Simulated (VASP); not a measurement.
# Si (P6/mmm) in VASP: a series of runs

The runs below take Si through single point, with LDA, PBE.

All numbers are computed with VASP 6.6.1; they aren't measurements. Logs are shortened: lines on timing, memory, paths and dates and some standing lists are left out, and cuts for length are marked.

## 1. The cell of the first run

Symmetry: P6/mmm, No. 191, hexagonal system. Conventional cell: a = 2.655 Å, b = 2.655 Å, c = 2.498 Å, α = 90.00°, β = 90.00°, γ = 120.00°. Si (site symmetry 6/mmm) has 8 Si at 2.50 to 2.65 Å within 3.3 Å.

## 2. Single point, LDA (functional LDA, strained)

INCAR

```
ALGO = Normal
EDIFF = 1E-7
ENCUT = 520
ISIF = 2
ISMEAR = 0
LASPH = T
LCHARG = F
LREAL = F
LWAVE = F
NBANDS = 8
NELM = 60
PREC = Accurate
SIGMA = 0.1
```

KPOINTS

```
k-points
0
Gamma
  18 18 16
```

POSCAR

```
Si
1.0
    2.6546884878      0.0000000000      0.0000000000
   -1.3273442439      2.2990276695      0.0000000000
    0.0000000000      0.0000000000      2.4984909877
Si
1
Direct
    0.0000000000      0.0000000000      0.0000000000
```

Potentials or basis: VASP PAW LDA potentials, release 64 (Si).

Launch:

```
$ cat potpaw_LDA.64/Si/POTCAR > POTCAR
$ mpirun -np 1 vasp_std > vasp.out
```

OUTCAR:

```text
EDIFF = 1E-7
   ENCUT = 520
   ISIF = 2
   ISMEAR = 0
   LASPH = T
   LREAL = F
   NELM = 60
   PREC = Accurate

 ion  position               nearest neighbor table
   1  0.000  0.000  0.000-

  LATTYP: Found a hexagonal cell.
 ALAT       =     2.6546884878
 C/A-ratio  =     0.9411616463

  Lattice vectors:

 A1 = (   2.6546884878,   0.0000000000,   0.0000000000)
 A2 = (  -1.3273442439,   2.2990276695,   0.0000000000)
 A3 = (   0.0000000000,   0.0000000000,   2.4984909877)

Analysis of symmetry for initial positions (statically):
=====================================================================
 Subroutine PRICEL returns:
 Original cell was already a primitive cell.

 Routine SETGRP: Setting up the symmetry group for a
 hexagonal supercell.

 Subroutine GETGRP returns: Found 24 space group operations
 (whereof 24 operations were pure point group operations)
 out of a pool of 24 trial point group operations.

The static configuration has the point symmetry D_6h.

Analysis of symmetry for dynamics (positions and initial velocities):
=====================================================================
 Subroutine PRICEL returns:
 Original cell was already a primitive cell.

 Routine SETGRP: Setting up the symmetry group for a
 hexagonal supercell.

 Subroutine GETGRP returns: Found 24 space group operations
 (whereof 24 operations were pure point group operations)
 out of a pool of 24 trial point group operations.

The dynamic configuration has the point symmetry D_6h.

 Subroutine INISYM returns: Found 24 space group operations
 (whereof 24 operations are pure point group operations),
 and found     1 'primitive' translations

----------------------------------------------------------------------------------------

                                     Primitive cell

  volume of cell :      15.2488

  direct lattice vectors                    reciprocal lattice vectors
     2.654688488  0.000000000  0.000000000     0.376692032  0.217483246  0.000000000
    -1.327344244  2.299027670  0.000000000     0.000000000  0.434966492  0.000000000
     0.000000000  0.000000000  2.498490988     0.000000000  0.000000000  0.400241588

  length of vectors
     2.654688488  2.654688488  2.498490988     0.434966492  0.434966492  0.400241588

  position of ions in fractional coordinates (direct lattice)
     0.000000000  0.000000000  0.000000000

  ion indices of the primitive-cell ions
   primitive index   ion index
                 1           1

----------------------------------------------------------------------------------------

 KPOINTS: k-points

Automatic generation of k-mesh.
 Grid dimensions read from file:
 generate k-points for:   18   18   16

 Generating k-lattice:

  Cartesian coordinates                     Fractional coordinates (reciprocal lattice)
     0.020927335  0.012082403  0.000000000     0.055555556 -0.000000000  0.000000000
     0.000000000  0.024164805  0.000000000     0.000000000  0.055555556  0.000000000
     0.000000000  0.000000000  0.025015099     0.000000000  0.000000000  0.062500000

  Length of vectors
     0.024164805  0.024164805  0.025015099

  Shift w.r.t. Gamma in fractional coordinates (k-lattice)
     0.000000000  0.000000000  0.000000000

 Subroutine IBZKPT returns following result:
 ===========================================

 Found    333 irreducible k-points:

 Following reciprocal coordinates:
            Coordinates               Weight
  0.000000  0.000000  0.000000      1.000000
  0.055556  0.000000  0.000000      6.000000
  0.111111  0.000000  0.000000      6.000000
  0.166667  0.000000  0.000000      6.000000
  0.222222  0.000000  0.000000      6.000000
  0.277778 -0.000000  0.000000      6.000000
[... 16 lines left out ...]
  0.333333  0.111111  0.000000     12.000000
  0.388889  0.111111  0.000000     12.000000
 [... further k-points ...]
   k-points           NKPTS =    333   k-points in BZ     NKDIM =    333   number of bands    NBANDS=      8
   number of dos      NEDOS =    301   number of ions     NIONS =      1
   total plane-waves  NPLWV =   8000
   dimension x,y,z NGX =    20 NGY =   20 NGZ =   20
   dimension x,y,z NGXF=    40 NGYF=   40 NGZF=   40
   ions per type =               1
   NGX,Y,Z   is equivalent  to a cutoff of  12.52, 12.52, 13.31 a.u.
   NGXF,Y,Z  is equivalent  to a cutoff of  25.05, 25.05, 26.62 a.u.
 SYSTEM =  unknown system
   PREC   = accura    normal or accurate (medium, high low for compatibility)
   ISTART =      0    job   : 0-new  1-cont  2-samecut
   ICHARG =      2    charge: 1-file 2-atom 10-const
   ISPIN  =      1    spin polarized calculation?
   LNONCOLLINEAR =      F non collinear calculations
   LSORBIT =      F    spin-orbit coupling
   LASPH  =      T    aspherical Exc in radial PAW
   ENCUT  =  520.0 eV  38.22 Ry    6.18 a.u.   4.94  4.94  4.65*2*pi/ulx,y,z
   NELM   =     60;   NELMIN=  2; NELMDL= -5     # of ELM steps
   EDIFF  = 0.1E-06   stopping-criterion for ELM
   LREAL  =      F    real-space projection
   EDIFFG = 0.1E-05   stopping-criterion for IOM
   NSW    =      0    number of steps for IOM
   IBRION =     -1    ionic relax: 0-MD 1-quasi-New 2-CG
   NFREE  =      0    steps in history (QN), initial steepest desc. (CG)
   ISIF   =      2    stress and relaxation
   ISYM   =      2    0-nonsym 1-usesym 2-fastsym
   POTIM  = 0.5000    time-step for ionic-motion
   TEBEG  =    0.0;   TEEND  =   0.0 temperature during run
   PSTRESS=    0.0 pullay stress
   NELECT =       4.0000    total number of electrons
   NUPDOWN=      -1.0000    fix difference up-down
   EMIN   =  10.00;   EMAX   =-10.00  energy-range for DOS
   EFERMI =   0.00;   METHOD = LEGACY
   ISMEAR =     0;   SIGMA  =   0.10  broadening in eV -4-tet -1-fermi 0-gaus
   EFERMI_NEDOS =   21; number of points for ismear=-14 and -15
   IALGO  =     38    algorithm
   IMIX   =      4    mixing-type and parameters
     AMIX     =   0.40;   BMIX     =  1.00
     AMIX_MAG =   1.60;   BMIX_MAG =  1.00
  volume/ion in A,a.u.               =      15.25       102.90
  Fermi-wavevector in a.u.,A,eV,Ry     =   1.047972  1.980380 14.942532  1.098245
  Thomas-Fermi vector in A             =   2.182874
   LORBIT       =      0    0 simple, 1 ext, 2 COOP (PROOUT), +10 PAW based schemes
   GGA     = CA    functional components
   LHFCALC =     F    Hartree Fock is set to
   AEXX    =    0.0000 exact exchange contribution
   IVDW    =     0    specifies the selected vdW correction
   LEPSILON=     F    determine dielectric tensor
   LRPA    =     F    only Hartree local field effects (RPA)
 non-spin polarized calculation
 Gauss-broadening in eV      SIGMA  =   0.10
  energy-cutoff  :      520.00
  volume of cell :       15.25
 maximum number of plane-waves:       435
 NGX is ok and might be reduce to    20
   NGX =  9   NGY =  9   NGZ =  9

 number of electron       4.0000000 magnetization

 Free energy of the ion-electron system (eV)
  ---------------------------------------------------
  ext. energy  EPLUGINS =         0.00000000
  ---------------------------------------------------
  free energy    TOTEN  =        -5.72729439 eV

  energy without entropy =       -5.72516169  energy(sigma->0) =       -5.72622804

 E-fermi :   9.2021     XC(G=0): -10.9940

 val. band max:        9.1991714971   @ k =   0.3333   0.2222   0.4375
 cond. band min:       9.2138271072   @ k =   0.3889   0.1667   0.0000
 fundamental gap:      0.0146556101
 Fermi energy:         9.2020973517

 k-point     1 :       0.0000    0.0000    0.0000
  band No.  band energies     occupation
      1      -4.5941      2.00000
      2      16.6636      0.00000
      3      16.8212      0.00000
      4      18.9724      0.00000
      5      18.9724      0.00000
      6      21.2620      0.00000
      7      21.2620      0.00000
      8      26.6688      0.00000

 k-point     2 :       0.0556    0.0000    0.0000
  band No.  band energies     occupation
      1      -4.5100      2.00000
      2      16.2766      0.00000
      3      16.8914      0.00000
      4      18.4383      0.00000
      5      18.5342      0.00000
      6      21.2159      0.00000
      7      21.9417      0.00000
      8      27.5469      0.00000

 k-point     3 :       0.1111    0.0000    0.0000
  band No.  band energies     occupation
      1      -4.2578      2.00000
      2      14.9884      0.00000
      3      17.1014      0.00000
      4      17.5212      0.00000
      5      17.9207      0.00000
      6      21.1668      0.00000
      7      23.2941      0.00000
      8      28.7229      0.00000

 k-point     4 :       0.1667    0.0000    0.0000
  band No.  band energies     occupation
      1      -3.8384      2.00000
      2      13.1183      0.00000
      3      16.6373      0.00000
      4      17.4501      0.00000
      5      17.4600      0.00000
      6      21.2753      0.00000
      7      24.8987      0.00000
      8      29.7028      0.00000

 k-point     5 :       0.2222    0.0000    0.0000
  band No.  band energies     occupation
      1      -3.2533      2.00000
      2      11.0945      0.00000
      3      15.8650      0.00000
      4      17.0176      0.00000
      5      17.9349      0.00000
      6      21.6249      0.00000
      7      26.6674      0.00000
      8      30.3321      0.00000
[... 177 lines left out ...]
 k-point    22 :       0.2778    0.1111    0.0000
  band No.  band energies     occupation
      1      -1.3483      2.00000
      2       7.3945      2.00000
      3      11.6545      0.00000
      4      19.2752      0.00000
      5      19.4824      0.00000
      6      23.3552      0.00000
      7      27.3146      0.00000
      8      28.6344      0.00000

 k-point    23 :       0.3333    0.1111    0.0000
  band No.  band energies     occupation
      1      -0.2879      2.00000
      2       5.6118      2.00000
      3      11.2659      0.00000
      4      19.1357      0.00000
      5      20.2971      0.00000
      6      24.2384      0.00000
      7      25.9588      0.00000
      8      29.4411      0.00000

 k-point    24 :       0.3889    0.1111    0.0000
  band No.  band energies     occupation
      1       0.9028      2.00000
      2       3.9819      2.00000
      3      11.0344      0.00000
      4      19.0259      0.00000
      5      21.0969      0.00000
      6      24.8202      0.00000
      7      25.2034      0.00000
      8      28.6098      0.00000

 [... further k-points ...]

------------------------ aborting loop because EDIFF is reached ----------------------------------------

  FORCE on cell =-STRESS in cart. coord.  units (eV):
  Direction    XX          YY          ZZ          XY          YZ          ZX
  --------------------------------------------------------------------------------------
  -------------------------------------------------------------------------------------
  Total       -0.4586189     -0.4586189     -0.4228764      0.0000000     -0.0000000      0.0000000
  in kB      -48.1866768    -48.1866768    -44.4312481      0.0000000     -0.0000000      0.0000000
  external PRESSURE =     -46.9348672 kB  Pullay stress =       0.0000000 kB

 VOLUME and BASIS-vectors are now :
 -----------------------------------------------------------------------------
  energy-cutoff  :      520.00
  volume of cell :       15.25
      direct lattice vectors                 reciprocal lattice vectors
     2.654688488  0.000000000  0.000000000     0.376692032  0.217483246  0.000000000
    -1.327344244  2.299027670  0.000000000     0.000000000  0.434966492  0.000000000
     0.000000000  0.000000000  2.498490988     0.000000000  0.000000000  0.400241588

 POSITION                                       TOTAL-FORCE (eV/Angst)
 -----------------------------------------------------------------------------------
      0.00000      0.00000      0.00000         0.000000      0.000000      0.000000
 -----------------------------------------------------------------------------------
    total drift:                                0.000000      0.000000      0.000000

  FREE ENERGIE OF THE ION-ELECTRON SYSTEM (eV)
  ---------------------------------------------------
  free  energy   TOTEN  =        -5.7272943919 eV

  energy  without entropy=       -5.7251616851  energy(sigma->0) =       -5.72622804
```

Wall time 27 s (1 thread of AMD EPYC 7R43 (Zen 3), shared host); peak memory 0.1 GiB.

Results:

```
Free energy            : -5.7273 eV
Pressure               : -4.7 GPa
Band gap on the k mesh : zero (band 2 reaches 16.66 eV, above the bottom of band 3 at 4.79 eV)
```

Stress tensor (GPa, compression positive):
```
-4.82  0.00  0.00
 0.00 -4.82  0.00
 0.00  0.00 -4.44
```

Levels at points of the mesh, in eV from the Fermi level:
```
           k point  band 1  band 2  band 3  band 4  band 5
(0.00, 0.00, 0.00)  -13.80    7.46    7.62    9.77    9.77
(0.50, 0.00, 0.00)   -7.57   -6.58    4.87    6.47   12.16
(0.00, 0.00, 0.50)   -9.11   -6.96   13.10   13.10   14.69
(0.50, 0.00, 0.50)   -2.87   -2.11   -2.08    1.61    8.31
```

Caveat: the cell differs from its parent crystal (functional LDA, strained).

## 3. Single point, PBE (strained)

INCAR

```
SYSTEM = Si
PREC = Accurate
ENCUT = 520
EDIFF = 1E-6
ISMEAR = 0
SIGMA = 0.1
LREAL = .FALSE.
LASPH = .TRUE.
NELM = 100
ALGO = Normal
ISIF = 2
LWAVE = .FALSE.
LCHARG = .TRUE.
GGA = PE
LELF = .TRUE.
LVHAR = .TRUE.
NBANDS = 8
```

KPOINTS

```
regular mesh
0
G
  18 18 16
  0 0 0
```

POSCAR

```
Si
1.0
    2.4715911613      0.0000000000      0.0000000000
   -1.2357955807      2.1404607334      0.0000000000
    0.0000000000      0.0000000000      2.5481387016
Si
1
Direct
    0.0000000000      0.0000000000      0.0000000000
```

Potentials or basis: VASP PAW PBE potentials, release 64 (Si).

Launch:

```
$ cat potpaw_PBE.64/Si/POTCAR > POTCAR
$ mpirun -np 1 vasp_std > vasp.out
```

Wall time 38 s (1 thread of Intel Xeon Platinum 8259CL at 2.50GHz (Skylake/Cascade Lake), shared host); peak memory 0.13 GiB.

Results (log left out):

```yaml
Free_energy: -4.9767 eV
Pressure: 16.2 GPa
Band_gap_on_the_k_mesh: zero (band 2 reaches 16.90 eV, above the bottom of band 3 at 6.24 eV)
```

Stress tensor (GPa, compression positive):
```
25.74  0.00  0.00
 0.00 25.74  0.00
 0.00  0.00 -2.74
```

Levels at points of the mesh, in eV from the Fermi level:
```csv
k point,band 1,band 2,band 3,band 4,band 5
"(0.00, 0.00, 0.00)",-14.94,5.81,6.41,13.30,13.30
"(0.50, 0.00, 0.00)",-7.25,-7.14,6.86,7.33,11.92
"(0.00, 0.00, 0.50)",-10.76,-7.89,15.76,15.76,16.42
"(0.50, 0.00, 0.50)",-4.01,-2.19,-1.59,1.18,9.97
```

Caveat: the cell differs from its parent crystal (strained).

## 4. Single point, PBE (strained)

INCAR

```
ALGO     = Normal         # electronic algorithm
EDIFF    = 1E-6           # SCF threshold, eV
ENCUT    = 520            # plane-wave cutoff, eV
GGA      = PE             # functional
ISIF     = 2              # what is computed and relaxed
ISMEAR   = 0              # smearing method
LASPH    = True           # aspherical terms in the spheres
LCHARG   = True           # write CHGCAR
LELF     = True           # ELF
LREAL    = False          # projectors in reciprocal space
LVHAR    = True         
LWAVE    = False          # write WAVECAR
NBANDS   = 8              # bands
NELM     = 80             # most SCF steps
PREC     = Accurate       # precision mode
SIGMA    = 0.1            # smearing width, eV
```

KPOINTS

```
k-points
0
Gamma
  18 18 16
```

POSCAR

```
Si
1.0
    2.6696255818      0.0000000000      0.0000000000
   -1.3348127910      2.3119635724      0.0000000000
    0.0000000000      0.0000000000      2.7345211028
Si
1
Direct
    0.0000000000      0.0000000000      0.0000000000
```

Launch:

```
$ cat potpaw_PBE.64/Si/POTCAR > POTCAR
$ mpirun -np 1 vasp_std > vasp.out
```

Wall time 36 s (1 thread of Intel Xeon Platinum 8259CL at 2.50GHz (Skylake/Cascade Lake), shared host); peak memory 0.14 GiB.

It converged, with:

```
Free energy            : -5.0132 eV
Pressure               : -8.4 GPa
Band gap on the k mesh : zero (band 2 reaches 13.17 eV, above the bottom of band 3 at 4.17 eV)
```

Stress tensor (GPa, compression positive):
```
 -3.87   0.00   0.00
  0.00  -3.87   0.00
  0.00   0.00 -17.57
```

Levels at points of the mesh, in eV from the Fermi level:
| k point | band 1 | band 2 | band 3 | band 4 | band 5 | band 6 | band 7 |
| --- | --- | --- | --- | --- | --- | --- | --- |
| (0.00, 0.00, 0.00) | -12.98 | 4.92 | 6.47 | 10.41 | 10.41 | 12.56 | 12.56 |
| (0.50, 0.00, 0.00) | -6.71 | -5.90 | 5.50 | 7.03 | 9.50 | 12.49 | 14.91 |
| (0.00, 0.00, 0.50) | -9.66 | -6.31 | 12.62 | 12.62 | 14.33 | 14.33 | 17.01 |
| (0.50, 0.00, 0.50) | -3.32 | -2.83 | -1.28 | 2.08 | 7.83 | 11.13 | 12.91 |

Caveat: the cell differs from its parent crystal (strained).

## 5. The runs side by side

| level | potentials or basis | cell | gap on the mesh (eV) | pressure (GPa) |
| --- | --- | --- | --- | --- |
| LDA | VASP PAW LDA potentials, release 64 (Si) | a = 2.655, b = 2.655, c = 2.498 Å, angles 90.0, 90.0, 120.0°, 1 atom | none | -4.7 |
| PBE | VASP PAW PBE potentials, release 64 (Si) | a = 2.472, b = 2.472, c = 2.548 Å, angles 90.0, 90.0, 120.0°, 1 atom | none | 16.2 |
| PBE | VASP PAW PBE potentials, release 64 (Si) | a = 2.670, b = 2.670, c = 2.735 Å, angles 90.0, 90.0, 120.0°, 1 atom | none | -8.4 |

Alike in all rows: task single point; no spin polarisation; k mesh 18 × 18 × 16; cutoff (eV) 520; smearing gaussian 0.1 eV.

Absolute energies hang on the potentials; compare differences alone.
